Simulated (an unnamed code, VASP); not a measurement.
# AlN in two plane-wave programs, part 2 of 2

One calculation is typed for both programs; each brings its own data sets. How far apart do they land? The cell is taken from a series of runs on this material, whose earlier steps may have relaxed, scaled, displaced or heated it; both programs get it as it stands.

VASP 6.6.1 and the unnamed code.

So far: The structure; the unnamed code: zone-centre phonons, LDA.

## 3. VASP: zone-centre phonons, LDA

Level of this step: LDA; plane waves and PAW (Al, N) (VASP).

The same cell, functional (in two slightly different forms) and mesh now go to VASP, with its own data sets.

Lines of VASP's logs that name or quote its potential files are left out.

INCAR

```
SYSTEM = AlN
PREC = Accurate
ENCUT = 600
EDIFF = 1E-08
NELM = 120
ISMEAR = 0
SIGMA = 0.01
LREAL = .FALSE.
ALGO = Normal
GGA = CA
NBANDS = 10
LORBIT = 11
LWAVE = .FALSE.
LCHARG = .FALSE.
ISIF = 2
IBRION = 8
LEPSILON = .TRUE.
LASPH = .TRUE.
GGA_COMPAT = .FALSE.
EFERMI = MIDGAP
```

POSCAR

```
AlN
1.0
    0.0000000000      2.0050964203      2.0050964203
    2.0050964203      0.0000000000      2.0050964203
    2.0050964203      2.0050964203      0.0000000000
Al N
1 1
Direct
    0.5000000000      0.5000000000      0.5000000000
    0.0000000000      0.0000000000      0.0000000000
```

KPOINTS

```
Automatic mesh
0
Gamma
12 12 12
0 0 0
```

PAW data sets: Al and N (LDA family, release 64).

Run with:

```
mpirun -np 1 vasp_std
```

Numbers of over 12 decimals in the logs are rounded to 6 here.

The program printed:

```text
[banner, memory and clock lines left out]
running    1 mpi-ranks, on    1 nodes
 distrk:  each k-point on    1 cores,    1 groups
 distr:  one band on    1 cores,    1 groups

 POSCAR found type information on POSCAR AlN
 POSCAR found :  2 types and       2 ions
 LDA part: xc-table for (Slater(with rela. corr.)+CA(PZ))
 , standard interpolation
 POSCAR, INCAR and KPOINTS ok, starting setup
 FFT: planning ... GRIDC
 FFT: planning ... GRID_SOFT
 FFT: planning ... GRID
 WAVECAR not read
 entering main loop
       N       E                     dE             d eps       ncg     rms          rms(c)
DAV:   1     0.753029146758E+01    0.75303E+01   -0.44099E+03  1456   0.821E+02
DAV:   2    -0.175257012492E+02   -0.25056E+02   -0.23989E+02  1844   0.124E+02
DAV:   3    -0.181313475821E+02   -0.60565E+00   -0.60430E+00  1724   0.172E+01
DAV:   4    -0.181329258555E+02   -0.15783E-02   -0.15782E-02  1622   0.106E+00
DAV:   5    -0.181329329144E+02   -0.70589E-05   -0.70589E-05  1676   0.729E-02    0.777E+00
DAV:   6    -0.162896730720E+02    0.18433E+01   -0.84062E+00  1494   0.164E+01    0.280E+00
DAV:   7    -0.162505862227E+02    0.39087E-01   -0.12685E-01  1650   0.280E+00    0.171E+00
DAV:   8    -0.162313848466E+02    0.19201E-01   -0.12941E-02  1474   0.114E+00    0.237E-01
DAV:   9    -0.162313016971E+02    0.83149E-04   -0.47434E-04  1696   0.133E-01    0.145E-01
DAV:  10    -0.162313028858E+02   -0.11887E-05   -0.14860E-05  1562   0.324E-02    0.223E-02
DAV:  11    -0.162313026049E+02    0.28096E-06   -0.39630E-07  1718   0.543E-03    0.460E-03
DAV:  12    -0.162313025986E+02    0.62220E-08   -0.23911E-08  1516   0.112E-03
   1 F= -.16231303E+02 E0= -.16231303E+02  d E =0.000000E+00
 Linear response reoptimize wavefunctions to high precision
DAV:   1    -0.162313025987E+02   -0.38597E-10   -0.51333E-10  1062   0.164E-04
 Linear response G [H, r] |phi>, progress :
  Direction:   1
       N       E                     dE             d eps       ncg     rms
RMM:   1    -0.363298818855E+02   -0.36330E+02    0.26783E+00  3433   0.491E+01
RMM:   2    -0.319881804333E+02    0.43417E+01   -0.14100E+00  2297   0.928E+00
RMM:   3    -0.319928544562E+02   -0.46740E-02   -0.95715E-03  2389   0.719E-01
RMM:   4    -0.319929180731E+02   -0.63617E-04   -0.82482E-05  2499   0.727E-02
RMM:   5    -0.319929198417E+02   -0.17686E-05   -0.18739E-06  2525   0.814E-03
RMM:   6    -0.319929198468E+02   -0.50859E-08   -0.17270E-06  2569   0.979E-04
RMM:   7    -0.319929198071E+02    0.39704E-07   -0.58577E-06  2334   0.174E-04
RMM:   8    -0.319929195566E+02    0.25048E-06   -0.73501E-07  1933   0.951E-05
RMM:   9    -0.319929195734E+02   -0.16757E-07   -0.17580E-06  1784   0.929E-05
RMM:  10    -0.319929195758E+02   -0.24650E-08    0.13071E-06  1601   0.935E-05
RMM:  11    -0.319929195783E+02   -0.24560E-08    0.26764E-06  1389   0.941E-05
 Linear response G [H, r] |phi>, progress :
  Direction:   2
       N       E                     dE             d eps       ncg     rms
RMM:   1    -0.350867354990E+02   -0.35087E+02   -0.14357E+01  3438   0.471E+01
RMM:   2    -0.316605275743E+02    0.34262E+01   -0.11398E+00  2289   0.866E+00
RMM:   3    -0.316661907938E+02   -0.56632E-02   -0.65109E-03  2380   0.641E-01
RMM:   4    -0.316662572575E+02   -0.66464E-04   -0.51236E-05  2478   0.635E-02
RMM:   5    -0.316662587533E+02   -0.14958E-05   -0.46735E-07  2511   0.702E-03
RMM:   6    -0.316662587637E+02   -0.10345E-07    0.72677E-08  2557   0.832E-04
RMM:   7    -0.316662588040E+02   -0.40335E-07   -0.16518E-06  2314   0.147E-04
RMM:   8    -0.316662586033E+02    0.20070E-06   -0.51125E-07  1944   0.832E-05
RMM:   9    -0.316662586760E+02   -0.72632E-07    0.51052E-07  1764   0.827E-05
RMM:  10    -0.316662586733E+02    0.26189E-08   -0.97014E-07  1573   0.832E-05
RMM:  11    -0.316662586735E+02   -0.16741E-09   -0.15068E-06  1332   0.837E-05
 Linear response G [H, r] |phi>, progress :
  Direction:   3
       N       E                     dE             d eps       ncg     rms
RMM:   1    -0.271199568695E+02   -0.27120E+02    0.84395E+01  3123   0.475E+01
RMM:   2    -0.236762696652E+02    0.34437E+01   -0.10517E+00  2272   0.796E+00
RMM:   3    -0.236781449483E+02   -0.18753E-02   -0.66536E-03  2350   0.591E-01
RMM:   4    -0.236781604715E+02   -0.15523E-04   -0.62048E-05  2413   0.596E-02
RMM:   5    -0.236781610016E+02   -0.53006E-06   -0.75406E-07  2452   0.666E-03
RMM:   6    -0.236781610123E+02   -0.10773E-07    0.54572E-07  2428   0.856E-04
RMM:   7    -0.236781610173E+02   -0.49601E-08    0.27305E-06  2148   0.179E-04
RMM:   8    -0.236781611528E+02   -0.13554E-06    0.18000E-06  1817   0.113E-04
RMM:   9    -0.236781611816E+02   -0.28769E-07   -0.18188E-07  1702   0.112E-04
RMM:  10    -0.236781611817E+02   -0.70763E-10   -0.20648E-09  1530   0.112E-04
 Linear response to external field (no local field effect), progress :
  Direction:   1
       N       E                     dE             d eps       ncg     rms          rms(c)
RMM:   1    -0.227490487018E+00   -0.22749E+00   -0.80576E-01  3221   0.219E+00
RMM:   2    -0.229311207040E+00   -0.18207E-02   -0.11650E-03  2323   0.208E-01
RMM:   3    -0.229322873348E+00   -0.11666E-04   -0.83851E-06  2346   0.182E-02
RMM:   4    -0.229322956001E+00   -0.82653E-07   -0.10788E-07  2368   0.184E-03
[...]
RMM:   1    -0.109894117486E+00   -0.10989E+00   -0.30200E-01  3118   0.160E+00
RMM:   2    -0.110902724453E+00   -0.10086E-02   -0.54169E-04  2297   0.145E-01
RMM:   3    -0.110907660123E+00   -0.49357E-05   -0.30006E-06  2321   0.115E-02
RMM:   4    -0.110907689352E+00   -0.29229E-07   -0.33436E-08  2325   0.115E-03
RMM:   5    -0.110907689734E+00   -0.38206E-09   -0.46183E-10  1947   0.132E-04
 change of polarisation eV/A/(eV/A) component  3 :     0.039    -0.047     0.222
 dielectric tensor                  component  3 :     0.434    -0.526     3.490
 Linear response to external field, progress :
  Direction:   1
       N       E                     dE             d eps       ncg     rms          rms(c)
RMM:   1    -0.187466357969E+00   -0.18747E+00   -0.63619E-01  7163   0.196E+00
RMM:   2    -0.189015305866E+00   -0.15489E-02   -0.99123E-04  5200   0.188E-01    0.649E-01
RMM:   3    -0.184039368087E+00    0.49759E-02   -0.20781E-03  5019   0.317E-01    0.381E-01
RMM:   4    -0.189431686966E+00   -0.53923E-02   -0.27519E-03  5073   0.377E-01    0.498E-02
RMM:   5    -0.190327850590E+00   -0.89616E-03   -0.44215E-05  5320   0.571E-02    0.701E-03
RMM:   6    -0.190408889579E+00   -0.81039E-04   -0.19485E-07  5430   0.405E-03    0.297E-03
RMM:   7    -0.190426380794E+00   -0.17491E-04   -0.46642E-08  5470   0.164E-03    0.181E-04
RMM:   8    -0.190427748986E+00   -0.13682E-05   -0.12980E-10  4984   0.125E-04    0.684E-05
RMM:   9    -0.190427891977E+00   -0.14299E-06   -0.29062E-11  3305   0.398E-05    0.461E-06
 change of polarisation eV/A/(eV/A) component  1 :     0.359     0.119     0.040
 dielectric tensor                  component  1 :     5.025     1.334     0.446
 Linear response to external field, progress :
  Direction:   2
       N       E                     dE             d eps       ncg     rms          rms(c)
RMM:   1    -0.187368904234E+00   -0.18737E+00   -0.63521E-01  7186   0.197E+00
RMM:   2    -0.189015310925E+00   -0.16464E-02   -0.98882E-04  5206   0.189E-01    0.649E-01
RMM:   3    -0.184039351912E+00    0.49760E-02   -0.20780E-03  5030   0.317E-01    0.381E-01
RMM:   4    -0.189431700479E+00   -0.53923E-02   -0.27519E-03  5082   0.377E-01    0.498E-02
RMM:   5    -0.190327826934E+00   -0.89613E-03   -0.44199E-05  5330   0.571E-02    0.700E-03
RMM:   6    -0.190408942419E+00   -0.81115E-04   -0.19461E-07  5442   0.406E-03    0.297E-03
RMM:   7    -0.190426382806E+00   -0.17440E-04   -0.46758E-08  5486   0.164E-03    0.181E-04
RMM:   8    -0.190427769435E+00   -0.13866E-05   -0.25234E-10  4982   0.126E-04    0.670E-05
RMM:   9    -0.190427891324E+00   -0.12189E-06   -0.31513E-11  3291   0.396E-05    0.458E-06
 change of polarisation eV/A/(eV/A) component  2 :     0.105     0.359     0.011
 dielectric tensor                  component  2 :     1.184     5.025     0.121
 Linear response to external field, progress :
  Direction:   3
       N       E                     dE             d eps       ncg     rms          rms(c)
RMM:   1    -0.187375015244E+00   -0.18738E+00   -0.63527E-01  7188   0.197E+00
RMM:   2    -0.189015339356E+00   -0.16403E-02   -0.98727E-04  5205   0.189E-01    0.649E-01
RMM:   3    -0.184039295377E+00    0.49760E-02   -0.20797E-03  5030   0.317E-01    0.381E-01
RMM:   4    -0.189431656400E+00   -0.53924E-02   -0.27540E-03  5084   0.377E-01    0.498E-02
RMM:   5    -0.190327830570E+00   -0.89617E-03   -0.44235E-05  5327   0.571E-02    0.700E-03
RMM:   6    -0.190408942358E+00   -0.81112E-04   -0.19484E-07  5441   0.406E-03    0.297E-03
RMM:   7    -0.190426379097E+00   -0.17437E-04   -0.46795E-08  5478   0.164E-03    0.181E-04
RMM:   8    -0.190427770936E+00   -0.13918E-05   -0.15909E-10  4986   0.126E-04    0.671E-05
RMM:   9    -0.190427891345E+00   -0.12041E-06    0.81922E-11  3297   0.396E-05    0.458E-06
 change of polarisation eV/A/(eV/A) component  3 :     0.023     0.088     0.359
 dielectric tensor                  component  3 :     0.264     0.990     5.025
 Linear response DOF=           2
 Linear response progress:
  Degree of freedom:   1/  2
       N       E                     dE             d eps       ncg     rms          rms(c)
RMM:   1    -0.529626089985E-02   -0.52963E-02    0.33196E-03  7241   0.666E-01
RMM:   2    -0.493154641580E-02    0.36471E-03   -0.14976E-04  4943   0.104E-01    0.686E-02
RMM:   3    -0.486020374966E-02    0.71343E-04   -0.51972E-05  5127   0.468E-02    0.356E-02
RMM:   4    -0.487731320509E-02   -0.17109E-04   -0.37948E-05  5147   0.396E-02    0.684E-03
RMM:   5    -0.487747963206E-02   -0.16643E-06   -0.36968E-07  5229   0.479E-03    0.741E-04
RMM:   6    -0.487708335545E-02    0.39628E-06   -0.20022E-09  5282   0.406E-04    0.298E-04
RMM:   7    -0.487646752484E-02    0.61583E-06   -0.87347E-10  5285   0.233E-04    0.146E-05
RMM:   8    -0.487650449124E-02   -0.36966E-07   -0.89732E-12  5538   0.220E-05    0.684E-06
RMM:   9    -0.487650687922E-02   -0.23880E-08    0.11504E-12  5438   0.642E-06    0.458E-07
 first order change of Fermi-energy   0.29378E-05
 force on displaced ion       1 direction 1 :  -7.986   0.000   0.000
 Born effective charge ion    1 direction 1 :   2.936   0.000   0.000
 Linear response progress:
  Degree of freedom:   2/  2
       N       E                     dE             d eps       ncg     rms          rms(c)
RMM:   1    -0.229155724804E+00   -0.22916E+00    0.18695E-01  6291   0.321E+00
RMM:   2    -0.230487712644E+00   -0.13320E-02   -0.19858E-03  5035   0.382E-01    0.184E-01
RMM:   3    -0.231419529555E+00   -0.93182E-03   -0.56157E-04  4652   0.171E-01    0.929E-02
RMM:   4    -0.233361652816E+00   -0.19421E-02   -0.49370E-04  4672   0.157E-01    0.224E-02
RMM:   5    -0.233427689474E+00   -0.66037E-04   -0.11092E-05  5292   0.273E-02    0.163E-03
RMM:   6    -0.233439783414E+00   -0.12094E-04   -0.63557E-08  5345   0.208E-03    0.774E-04
RMM:   7    -0.233441658656E+00   -0.18752E-05   -0.49317E-09  5408   0.560E-04    0.701E-05
RMM:   8    -0.233440763955E+00    0.89470E-06   -0.16132E-10  5586   0.624E-05    0.353E-05
RMM:   9    -0.233440618486E+00    0.14547E-06   -0.17453E-10  5709   0.187E-05    0.106E-06
RMM:  10    -0.233440640155E+00   -0.21669E-07   -0.82874E-10  4997   0.785E-06    0.460E-07
RMM:  11    -0.233440639720E+00    0.43556E-09    0.34996E-10  3898   0.709E-06    0.142E-07
 first order change of Fermi-energy   0.11451E-02
 force on displaced ion       2 direction 1 :  -7.988   0.000   0.000
 Born effective charge ion    2 direction 1 :  -2.936   0.000   0.000
 Born effective charges drift removed
 Linear response finished
```

Parts of OUTCAR (step 3):

```text
ion  position               nearest neighbor table
   1  0.500  0.500  0.500-   2 2.01   2 2.01   2 2.01   2 2.01   2 2.01   2 2.01
   2  0.000  0.000  0.000-   1 2.01   1 2.01   1 2.01   1 2.01   1 2.01   1 2.01

  LATTYP: Found a face centered cubic cell.
 ALAT       =     4.0101928406

 Subroutine GETGRP returns: Found 48 space group operations
 (whereof 48 operations were pure point group operations)

The static configuration has the point symmetry O_h .

 Found     72 irreducible k-points:

   k-points           NKPTS =     72   k-points in BZ     NKDIM =     72   number of bands    NBANDS=     10

   dimension x,y,z NGX =    24 NGY =   24 NGZ =   24
   dimension x,y,z NGXF=    48 NGYF=   48 NGZF=   48

   ENCUT  =  600.0 eV  44.10 Ry    6.64 a.u.   5.66  5.66  5.66*2*pi/ulx,y,z

   NELECT =       8.0000    total number of electrons

 k-points in reciprocal lattice and weights: Automatic mesh
   0.00000000  0.00000000  0.00000000       0.001
   0.08333333  0.00000000  0.00000000       0.005
   0.16666667  0.00000000  0.00000000       0.005
   0.25000000  0.00000000  0.00000000       0.005
   0.33333333  0.00000000  0.00000000       0.005
   0.41666667  0.00000000  0.00000000       0.005
   0.50000000  0.00000000  0.00000000       0.002
   0.08333333  0.08333333  0.00000000       0.003
   0.16666667  0.08333333  0.00000000       0.014
[...]
-0.33333333  0.50000000  0.16666667       0.007
  -0.25000000  0.50000000  0.25000000       0.003

 average (electrostatic) potential at core
       1 -67.0590       2 -56.5644

  Total        0.0696630      0.0696630      0.0696630      0.0000000      0.0000000      0.0000000
  in kB        6.9227263      6.9227263      6.9227263      0.0000000      0.0000000      0.0000000
  external PRESSURE =       6.9227263 kB  Pullay stress =       0.0000000 kB

  energy-cutoff  :      600.00
  volume of cell :       16.12
      direct lattice vectors                 reciprocal lattice vectors
     0.000000000  2.005096420  2.005096420    -0.249364567  0.249364567  0.249364567
     2.005096420  0.000000000  2.005096420     0.249364567 -0.249364567  0.249364567
     2.005096420  2.005096420  0.000000000     0.249364567  0.249364567 -0.249364567

 POSITION                                       TOTAL-FORCE (eV/Angst)
 -----------------------------------------------------------------------------------
      2.00510      2.00510      2.00510         0.000000      0.000000     -0.000000
      0.00000      0.00000      0.00000        -0.000000     -0.000000      0.000000
 -----------------------------------------------------------------------------------
    total drift:                                0.000000     -0.000000     -0.000000

 MACROSCOPIC STATIC DIELECTRIC TENSOR (including local field effects in DFT)
 ------------------------------------------------------
           5.025337     0.000000     0.000000
           0.000000     5.025337     0.000000
          -0.000000     0.000000     5.025337
 ------------------------------------------------------

 PIEZOELECTRIC TENSOR (including local field effects)  for field in x, y, z        (C/m^2)
          XX          YY          ZZ          XY          YZ          ZX
  --------------------------------------------------------------------------------
  x     0.00000     0.00000     0.00000     0.00000     0.00000     0.00000
  y     0.00000     0.00000     0.00000     0.00000     0.00000     0.00000
  z     0.00000     0.00000     0.00000     0.00000     0.00000     0.00000

 BORN EFFECTIVE CHARGES (including local field effects) (in |e|, cummulative output)
 ---------------------------------------------------------------------------------
 ion    1
    1     2.93553    -0.00000     0.00000
    2     0.00000     2.93553     0.00000
    3     0.00000    -0.00000     2.93553
 ion    2
    1    -2.93553     0.00000    -0.00000
    2    -0.00000    -2.93553    -0.00000
    3    -0.00000     0.00000    -2.93553

 Eigenvectors and eigenvalues of the dynamical matrix
 ----------------------------------------------------

   1 f  =   14.552537 THz    91.436289 2PiTHz  485.420396 cm-1    60.184432 meV
             X         Y         Z           dx          dy          dz
      2.005096  2.005096  2.005096     0.000000    0.000000   -0.584448
      0.000000  0.000000  0.000000     0.000000   -0.000000    0.811431

   2 f  =   14.552537 THz    91.436289 2PiTHz  485.420396 cm-1    60.184432 meV
             X         Y         Z           dx          dy          dz
      2.005096  2.005096  2.005096     0.000000   -0.584448   -0.000000
      0.000000  0.000000  0.000000     0.000000    0.811431    0.000000

   3 f  =   14.552537 THz    91.436289 2PiTHz  485.420396 cm-1    60.184432 meV
             X         Y         Z           dx          dy          dz
      2.005096  2.005096  2.005096     0.584448    0.000000   -0.000000
      0.000000  0.000000  0.000000    -0.811431    0.000000   -0.000000

   4 f/i=    0.000891 THz     0.005597 2PiTHz    0.029713 cm-1     0.003684 meV
             X         Y         Z           dx          dy          dz
      2.005096  2.005096  2.005096    -0.025298    0.631932    0.508372
      0.000000  0.000000  0.000000    -0.018221    0.455161    0.366165

   5 f/i=    0.000891 THz     0.005597 2PiTHz    0.029713 cm-1     0.003684 meV
             X         Y         Z           dx          dy          dz
      2.005096  2.005096  2.005096     0.010624    0.508834   -0.631977
      0.000000  0.000000  0.000000     0.007652    0.366497   -0.455193

   6 f/i=    0.000891 THz     0.005597 2PiTHz    0.029713 cm-1     0.003684 meV
             X         Y         Z           dx          dy          dz
      2.005096  2.005096  2.005096     0.810967    0.013047    0.024137
      0.000000  0.000000  0.000000     0.584114    0.009397    0.017385

 MACROSCOPIC STATIC DIELECTRIC TENSOR IONIC CONTRIBUTION
 ------------------------------------------------------
          12.109335     0.000000    -0.000000
           0.000000    12.109335    -0.000000
          -0.000000    -0.000000    12.109335
 ------------------------------------------------------

 ELASTIC MODULI CONTR FROM IONIC RELAXATION (kBar)
 Direction    XX          YY          ZZ          XY          YZ          ZX
 --------------------------------------------------------------------------------
 XX           0.0000      0.0000      0.0000      0.0000      0.0000      0.0000
 YY           0.0000      0.0000      0.0000      0.0000      0.0000      0.0000
 ZZ           0.0000      0.0000      0.0000      0.0000      0.0000      0.0000
 XY           0.0000      0.0000      0.0000      0.0000      0.0000      0.0000
 YZ           0.0000      0.0000      0.0000      0.0000      0.0000      0.0000
 ZX           0.0000      0.0000      0.0000      0.0000      0.0000      0.0000
 --------------------------------------------------------------------------------

 PIEZOELECTRIC TENSOR IONIC CONTR  for field in x, y, z        (C/m^2)
          XX          YY          ZZ          XY          YZ          ZX
  --------------------------------------------------------------------------------
  x     0.00000     0.00000     0.00000     0.00000     0.00000     0.00000
  y     0.00000     0.00000     0.00000     0.00000     0.00000     0.00000
  z     0.00000     0.00000     0.00000     0.00000     0.00000     0.00000
```

## 4. Comparison

Known differences besides the potentials themselves: the two LDA forms differ slightly; fixed occupations in the unnamed code, narrow Gaussian smearing in VASP; the cutoff is 420 eV in the unnamed code and 600 eV in VASP; VASP's log shows a relativistic correction to its local exchange, the unnamed code's none. Total energies have different zeros and are not compared.

Compared:

```
                                     quantity  unnamed  VASP  difference
                                        ε∞ xx    5.04   5.03     +0.23 %
                                        ε∞ yy    5.04   5.03     +0.23 %
                                        ε∞ zz    5.04   5.03     +0.23 %
Born charge of Al1 (mean of the diagonal) (e)    2.95   2.94       +0.02
 Born charge of N2 (mean of the diagonal) (e)   -2.95  -2.94       -0.02
                   optical mode 1 to 3 (cm⁻¹)   478.1  485.4     -1.51 %
```

Modes are paired by rising frequency, not by their patterns, so a pair may set unlike modes beside each other; they are those without the splitting of longitudinal modes.

## 5. What came out

| Item | Value |
| --- | --- |
| r.m.s. difference of the optical zone-centre modes, each program's sorted by frequency (zone-centre phonons, LDA) | 7.3 cm⁻¹ |
| difference in optical mode 1 to 3 (zone-centre phonons, LDA) | -1.5 % |

**Reading.** The r.m.s. difference of the optical zone-centre modes, each program's sorted by frequency is 7.3 cm⁻¹ (zone-centre phonons, LDA). Among the rows given in per cent, the largest difference of the zone-centre phonons, LDA pair is in optical mode 1 to 3, -1.5 %. Such differences can come from data sets, numerical settings and the points named under the comparisons, not from the functional's error against experiment.

[Lines on the potential files, build, host, timing and source positions are cut from VASP's logs without a mark.]

[Logs are printed without paths, hosts, clocks, repeated set-up lines and the standing remarks that a program may print on its own settings, such as how far it seeks lower states.]

[Hosts, paths, dates, database ids (printed as entryN), source tags and the programs' standing remarks are cut or masked in the printed files.]

[VASP runs that did not converge can be left out without a line of their own.]
